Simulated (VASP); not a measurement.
PdPt:

```
Pt Pd
1.0
     1.38340    0.79871    4.56037
    -1.38340    0.79871    4.56037
     0.00000   -1.59741    4.56037
Pt Pd
1 1
Direct
  0.50000 0.50000 0.50000
  0.00000 0.00000 0.00000
```

The cell comes from a database or a generator and needn't be the stable form of this composition.

Base run:

```yaml
Program: VASP 6.6.1
Functional: r2SCAN
Potentials_or_basis: VASP PAW PBE potentials, release 64 (Pt, Pd)
Cutoff: 520 eV
k_mesh: 8 × 8 × 8
Occupations: fermi-dirac, width 0.05 eV
Spin: spin-orbit coupling, no magnetisation
```

Its results: pressure 0.7 GPa.

Task: The run is repeated on the same cell with these changes: spin from spin-orbit coupling, no magnetisation to no spin polarisation. What comes out?

Result: Pressure 0.2 GPa.

Caveats: the PAW data sets were made with another functional, which shifts forces and pressure a little.

Wall times with 2 atoms in the input: r2SCAN band structure, 2.6 min; r2SCAN band structure with spin-orbit coupling, 19 min. They ran on one MPI rank of Intel Xeon 6975P-C (Granite Rapids). Each time covers all that its run computed. The hosts were shared, so the times are rough.
